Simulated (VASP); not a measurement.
# MnGa4 (Im-3m) in VASP: single point with r2SCAN

Aim: the single point of MnGa4 with r2SCAN.

Everything below comes from runs of VASP 6.6.1. Logs are shortened: lines on timing, memory, paths and dates and some standing lists are left out, and cuts for length are marked.

## Step 1: The cell of the first run

Symmetry: Im-3m, No. 229, cubic system. Conventional cell: a = 5.490 Å, b = 5.490 Å, c = 5.490 Å, α = 90.00°, β = 90.00°, γ = 90.00°. Mn (site symmetry m-3m) has 8 Ga at 2.38 Å within 3.1 Å. Within 3.1 Å of Ga (site symmetry -3m) lie 2 Mn at 2.38 Å and 6 Ga at 2.75 Å.

## Step 2: Single point, r2SCAN, collinear spin, ferromagnetic start (16.55 Å³/atom)

Contents of POSCAR:

```
MnGa4
1.0
   -2.7451128312      2.7451128312      2.7451128312
    2.7451128312     -2.7451128312      2.7451128312
    2.7451128312      2.7451128312     -2.7451128312
Mn Ga
1 4
Direct
    0.0000000000      0.0000000000      0.0000000000
    0.0000000000      0.0000000000      0.5000000000
    0.0000000000      0.5000000000      0.0000000000
    0.5000000000      0.0000000000      0.0000000000
    0.5000000000      0.5000000000      0.5000000000
```

Contents of INCAR.step1:

```
PREC     = Accurate       # precision mode
ENCUT    = 550            # plane-wave cutoff, eV
ISMEAR   = 0              # smearing method
SIGMA    = 0.1            # smearing width, eV
LREAL    = F              # projectors in reciprocal space
LASPH    = T              # aspherical terms in the spheres
NELM     = 200            # most SCF steps
ISPIN    = 2              # spin polarisation
MAGMOM   = 1.26 0 0 0 0   # initial moments
LMAXMIX  = 4              # l up to which the mixer works
NBANDS   = 44             # bands
GGA      = PE             # functional
ALGO     = Normal         # electronic algorithm
EDIFF    = 1E-5           # SCF threshold, eV
LWAVE    = T              # write WAVECAR
LCHARG   = F              # write CHGCAR
GGA_COMPAT= F
```

Contents of INCAR.step2:

```
PREC     = Accurate       # precision mode
ENCUT    = 550            # plane-wave cutoff, eV
EDIFF    = 1E-6           # SCF threshold, eV
ISMEAR   = 0              # smearing method
SIGMA    = 0.1            # smearing width, eV
LREAL    = F              # projectors in reciprocal space
LASPH    = T              # aspherical terms in the spheres
NELM     = 200            # most SCF steps
ALGO     = Normal         # electronic algorithm
ISIF     = 2              # what is computed and relaxed
LWAVE    = F              # write WAVECAR
LCHARG   = T              # write CHGCAR
ISPIN    = 2              # spin polarisation
MAGMOM   = 1.26 0 0 0 0   # initial moments
LORBIT   = 11             # projections on sites
LMAXMIX  = 4              # l up to which the mixer works
METAGGA  = R2SCAN         # meta-GGA
LMIXTAU  = T            
LELF     = T              # ELF
LVHAR    = T            
NBANDS   = 44             # bands
ISTART   = 1            
GGA_COMPAT= F
```

Contents of KPOINTS:

```
regular mesh
0
Gamma
  10 10 10
```

Potentials or basis: VASP PAW PBE potentials, release 64 (Mn_pv, Ga_d).

Started as:

```sh
cat potpaw_PBE.64/Mn_pv/POTCAR potpaw_PBE.64/Ga_d/POTCAR > POTCAR
cp INCAR.step1 INCAR
mpirun -np 1 vasp_std > vasp.out
cp INCAR.step2 INCAR
mpirun -np 1 vasp_std > vasp.out
```

OUTCAR:

```text
PREC = Accurate
   ENCUT = 550
   EDIFF = 1E-6
   ISMEAR = 0
   LREAL = F
   LASPH = T
   NELM = 200
   ISIF = 2
   ISPIN = 2
   LORBIT = 11
   METAGGA = R2SCAN
   ISTART = 1

 ion  position               nearest neighbor table
   1  0.000  0.000  0.000-   2 2.38   3 2.38   4 2.38   5 2.38   2 2.38   3 2.38   4 2.38   5 2.38

   2  0.000  0.000  0.500-   1 2.38   1 2.38   4 2.75   5 2.75   3 2.75   3 2.75   4 2.75   5 2.75

   3  0.000  0.500  0.000-   1 2.38   1 2.38   4 2.75   5 2.75   2 2.75   2 2.75   5 2.75   4 2.75

   4  0.500  0.000  0.000-   1 2.38   1 2.38   3 2.75   5 2.75   5 2.75   2 2.75   2 2.75   3 2.75

   5  0.500  0.500  0.500-   1 2.38   1 2.38   3 2.75   4 2.75   4 2.75   3 2.75   2 2.75   2 2.75

  LATTYP: Found a body centered cubic cell.
 ALAT       =     5.4902256624

  Lattice vectors:

 A1 = (  -2.7451128312,   2.7451128312,   2.7451128312)
 A2 = (   2.7451128312,  -2.7451128312,   2.7451128312)
 A3 = (   2.7451128312,   2.7451128312,  -2.7451128312)

Analysis of symmetry for initial positions (statically):
=====================================================================
 Subroutine PRICEL returns:
 Original cell was already a primitive cell.

 Routine SETGRP: Setting up the symmetry group for a
 body centered cubic supercell.

 Subroutine GETGRP returns: Found 48 space group operations
 (whereof 48 operations were pure point group operations)
 out of a pool of 48 trial point group operations.

The static configuration has the point symmetry O_h .

Analysis of symmetry for dynamics (positions and initial velocities):
=====================================================================
 Subroutine PRICEL returns:
 Original cell was already a primitive cell.

 Routine SETGRP: Setting up the symmetry group for a
 body centered cubic supercell.

 Subroutine GETGRP returns: Found 48 space group operations
 (whereof 48 operations were pure point group operations)
 out of a pool of 48 trial point group operations.

The dynamic configuration has the point symmetry O_h .

Analysis of structural, dynamic, and magnetic symmetry:
=====================================================================
 Subroutine PRICEL returns:
 Original cell was already a primitive cell.

 Routine SETGRP: Setting up the symmetry group for a
 body centered cubic supercell.

 Subroutine GETGRP returns: Found 48 space group operations
 (whereof 48 operations were pure point group operations)
 out of a pool of 48 trial point group operations.

The overall configuration has the point symmetry O_h .

 Subroutine INISYM returns: Found 48 space group operations
 (whereof 48 operations are pure point group operations),
 and found     1 'primitive' translations

----------------------------------------------------------------------------------------

                                     Primitive cell

  volume of cell :      82.7448

  direct lattice vectors                    reciprocal lattice vectors
    -2.745112831  2.745112831  2.745112831     0.000000000  0.182141876  0.182141876
     2.745112831 -2.745112831  2.745112831     0.182141876  0.000000000  0.182141876
     2.745112831  2.745112831 -2.745112831     0.182141876  0.182141876  0.000000000

  length of vectors
     4.754674896  4.754674896  4.754674896     0.257587511  0.257587511  0.257587511

  position of ions in fractional coordinates (direct lattice)
     0.000000000  0.000000000  0.000000000
     0.000000000  0.000000000  0.500000000
     0.000000000  0.500000000  0.000000000
     0.500000000  0.000000000  0.000000000
     0.500000000  0.500000000  0.500000000

  ion indices of the primitive-cell ions
   primitive index   ion index
                 1           1
                 2           2
                 3           3
                 4           4
                 5           5

----------------------------------------------------------------------------------------

 KPOINTS: regular mesh

Automatic generation of k-mesh.
 Grid dimensions read from file:
 generate k-points for:   10   10   10

 Generating k-lattice:

  Cartesian coordinates                     Fractional coordinates (reciprocal lattice)
     0.000000000  0.018214188  0.018214188     0.100000000  0.000000000  0.000000000
     0.018214188  0.000000000  0.018214188     0.000000000  0.100000000  0.000000000
     0.018214188  0.018214188  0.000000000     0.000000000  0.000000000  0.100000000

  Length of vectors
     0.025758751  0.025758751  0.025758751

  Shift w.r.t. Gamma in fractional coordinates (k-lattice)
     0.000000000  0.000000000  0.000000000

 Subroutine IBZKPT returns following result:
 ===========================================

 Found     47 irreducible k-points:

 Following reciprocal coordinates:
            Coordinates               Weight
  0.000000  0.000000  0.000000      1.000000
  0.100000  0.000000  0.000000     12.000000
  0.200000  0.000000  0.000000     12.000000
  0.300000  0.000000  0.000000     12.000000
  0.400000  0.000000  0.000000     12.000000
  0.500000  0.000000  0.000000      6.000000
[... 16 lines left out ...]
  0.300000  0.300000  0.100000      8.000000
 -0.300000  0.300000  0.100000     24.000000
 [... further k-points ...]
   k-points           NKPTS =     47   k-points in BZ     NKDIM =     47   number of bands    NBANDS=     44
   number of dos      NEDOS =    301   number of ions     NIONS =      5
   total plane-waves  NPLWV =  46656
   dimension x,y,z NGX =    36 NGY =   36 NGZ =   36
   dimension x,y,z NGXF=    72 NGYF=   72 NGZF=   72
   ions per type =               1   4
   NGX,Y,Z   is equivalent  to a cutoff of  12.59, 12.59, 12.59 a.u.
   NGXF,Y,Z  is equivalent  to a cutoff of  25.17, 25.17, 25.17 a.u.
 SYSTEM =  unknown system
   PREC   = accura    normal or accurate (medium, high low for compatibility)
   ISTART =      1    job   : 0-new  1-cont  2-samecut
   ICHARG =      0    charge: 1-file 2-atom 10-const
   ISPIN  =      2    spin polarized calculation?
   LNONCOLLINEAR =      F non collinear calculations
   LSORBIT =      F    spin-orbit coupling
   LASPH  =      T    aspherical Exc in radial PAW
   ENCUT  =  550.0 eV  40.42 Ry    6.36 a.u.   9.09  9.09  9.09*2*pi/ulx,y,z
   NELM   =    200;   NELMIN=  2; NELMDL=  0     # of ELM steps
   EDIFF  = 0.1E-05   stopping-criterion for ELM
   LREAL  =      F    real-space projection
   EDIFFG = 0.1E-04   stopping-criterion for IOM
   NSW    =      0    number of steps for IOM
   IBRION =     -1    ionic relax: 0-MD 1-quasi-New 2-CG
   NFREE  =      0    steps in history (QN), initial steepest desc. (CG)
   ISIF   =      2    stress and relaxation
   ISYM   =      2    0-nonsym 1-usesym 2-fastsym
   POTIM  = 0.5000    time-step for ionic-motion
   TEBEG  =    0.0;   TEEND  =   0.0 temperature during run
   PSTRESS=    0.0 pullay stress
   NELECT =      65.0000    total number of electrons
   NUPDOWN=      -1.0000    fix difference up-down
   EMIN   =  10.00;   EMAX   =-10.00  energy-range for DOS
   EFERMI =   0.00;   METHOD = LEGACY
   ISMEAR =     0;   SIGMA  =   0.10  broadening in eV -4-tet -1-fermi 0-gaus
   EFERMI_NEDOS =   21; number of points for ismear=-14 and -15
   IALGO  =     38    algorithm
   IMIX   =      4    mixing-type and parameters
     AMIX     =   0.40;   BMIX     =  1.00
     AMIX_MAG =   1.60;   BMIX_MAG =  1.00
  volume/ion in A,a.u.               =      16.55       111.68
  Fermi-wavevector in a.u.,A,eV,Ry     =   1.510541  2.854508 31.044863  2.281733
  Thomas-Fermi vector in A             =   2.620717
   LORBIT       =     11    0 simple, 1 ext, 2 COOP (PROOUT), +10 PAW based schemes
   METAGGA = R2SCAN    functional components
   LHFCALC =     F    Hartree Fock is set to
   AEXX    =    0.0000 exact exchange contribution
   IVDW    =     0    specifies the selected vdW correction
   LEPSILON=     F    determine dielectric tensor
   LRPA    =     F    only Hartree local field effects (RPA)
 spin polarized calculation
 Gauss-broadening in eV      SIGMA  =   0.10
  energy-cutoff  :      550.00
  volume of cell :       82.74
 maximum number of plane-waves:      2491
   NGX = 19   NGY = 19   NGZ = 19

 number of electron      65.0000033 magnetization       0.8492150

 Free energy of the ion-electron system (eV)
  ---------------------------------------------------
  ext. energy  EPLUGINS =         0.00000000
  ---------------------------------------------------
  free energy    TOTEN  =       -61.11319905 eV

  energy without entropy =      -61.10474648  energy(sigma->0) =      -61.10897277

 E-fermi :   6.3746     XC(G=0): -12.5383

 val. band max:        6.3443833521   @ k =  -0.4000   0.5000   0.2000
 cond. band min:       6.3802176496   @ k =  -0.4000   0.4000   0.1000
 fundamental gap:      0.0358342975
 Fermi energy:         6.3746210870

 spin component 1

 k-point     1 :       0.0000    0.0000    0.0000
  band No.  band energies     occupation
      1     -44.0661      1.00000
      2     -44.0661      1.00000
      3     -44.0661      1.00000
      4      -9.4239      1.00000
      5      -9.4239      1.00000
      6      -9.3268      1.00000
[... 36 lines left out ...]
     43      14.7504      0.00000
     44      14.7505      0.00000
[... 1040 lines left out ...]
      4      -9.3826      1.00000
      5      -9.2973      1.00000
      6      -9.2734      1.00000
[... 36 lines left out ...]
     43      15.0165      0.00000
     44      15.8832      0.00000

 [... further k-points ...]

 spin component 2

 k-point     1 :       0.0000    0.0000    0.0000
  band No.  band energies     occupation
      1     -42.5194      1.00000
      2     -42.5194      1.00000
      3     -42.5194      1.00000
      4      -9.4368      1.00000
      5      -9.4368      1.00000
      6      -9.3381      1.00000
[... 36 lines left out ...]
     43      14.6851      0.00000
     44      14.6851      0.00000
[... 1040 lines left out ...]
      4      -9.3959      1.00000
      5      -9.3049      1.00000
      6      -9.2886      1.00000
[... 36 lines left out ...]
     43      15.1156      0.00000
     44      15.8554      0.00000

 [... further k-points ...]

------------------------ aborting loop because EDIFF is reached ----------------------------------------

  FORCE on cell =-STRESS in cart. coord.  units (eV):
  Direction    XX          YY          ZZ          XY          YZ          ZX
  --------------------------------------------------------------------------------------
  -------------------------------------------------------------------------------------
  Total        1.7661609      1.7661609      1.7661609      0.0000000     -0.0000000      0.0000000
  in kB       34.1979642     34.1979642     34.1979642      0.0000000     -0.0000000      0.0000000
  external PRESSURE =      34.1979642 kB  Pullay stress =       0.0000000 kB

 VOLUME and BASIS-vectors are now :
 -----------------------------------------------------------------------------
  energy-cutoff  :      550.00
  volume of cell :       82.74
      direct lattice vectors                 reciprocal lattice vectors
    -2.745112831  2.745112831  2.745112831     0.000000000  0.182141876  0.182141876
     2.745112831 -2.745112831  2.745112831     0.182141876  0.000000000  0.182141876
     2.745112831  2.745112831 -2.745112831     0.182141876  0.182141876  0.000000000

 POSITION                                       TOTAL-FORCE (eV/Angst)
 -----------------------------------------------------------------------------------
      0.00000      0.00000      0.00000         0.000000     -0.000000      0.000000
      1.37256      1.37256     -1.37256        -0.000000      0.000000     -0.000000
      1.37256     -1.37256      1.37256        -0.000000      0.000000     -0.000000
     -1.37256      1.37256      1.37256        -0.000000     -0.000000      0.000000
      1.37256      1.37256      1.37256         0.000000     -0.000000      0.000000
 -----------------------------------------------------------------------------------
    total drift:                               -0.000000     -0.000000      0.000000

  FREE ENERGIE OF THE ION-ELECTRON SYSTEM (eV)
  ---------------------------------------------------
  free  energy   TOTEN  =       -61.1131990545 eV

  energy  without entropy=      -61.1047464818  energy(sigma->0) =      -61.10897277

 total charge

# of ion       s       p       d       tot
------------------------------------------
    1        0.368   6.393   5.321  12.082
    2        0.929   0.794   9.979  11.702
    3        0.929   0.794   9.979  11.702
    4        0.929   0.794   9.979  11.702
    5        0.929   0.794   9.979  11.702
--------------------------------------------------
tot          4.086   9.570  45.235  58.891

 magnetization (x)

# of ion       s       p       d       tot
------------------------------------------
    1        0.003  -0.000   1.102   1.105
    2       -0.013  -0.030  -0.004  -0.047
    3       -0.013  -0.030  -0.004  -0.047
    4       -0.013  -0.030  -0.004  -0.047
    5       -0.013  -0.030  -0.004  -0.047
--------------------------------------------------
tot         -0.048  -0.121   1.087   0.917
```

Run time: 14 min. Hardware: 1 thread of Intel Xeon Platinum 8488C (Sapphire Rapids), shared host; peak memory 0.43 GiB.

Results:

| Item | Value |
| --- | --- |
| Free energy | -61.1132 eV |
| Pressure | 3.4 GPa |
| Net moment | 0.85 μB per cell |
| Site moments | Mn +1.10; Ga -0.05 μB |
| Valence electrons inside the program's atomic spheres | Mn 12.08; Ga 11.70 |

Caveat: the cell stands under pressure; the PAW data sets were made with another functional, which shifts forces and pressure a little.
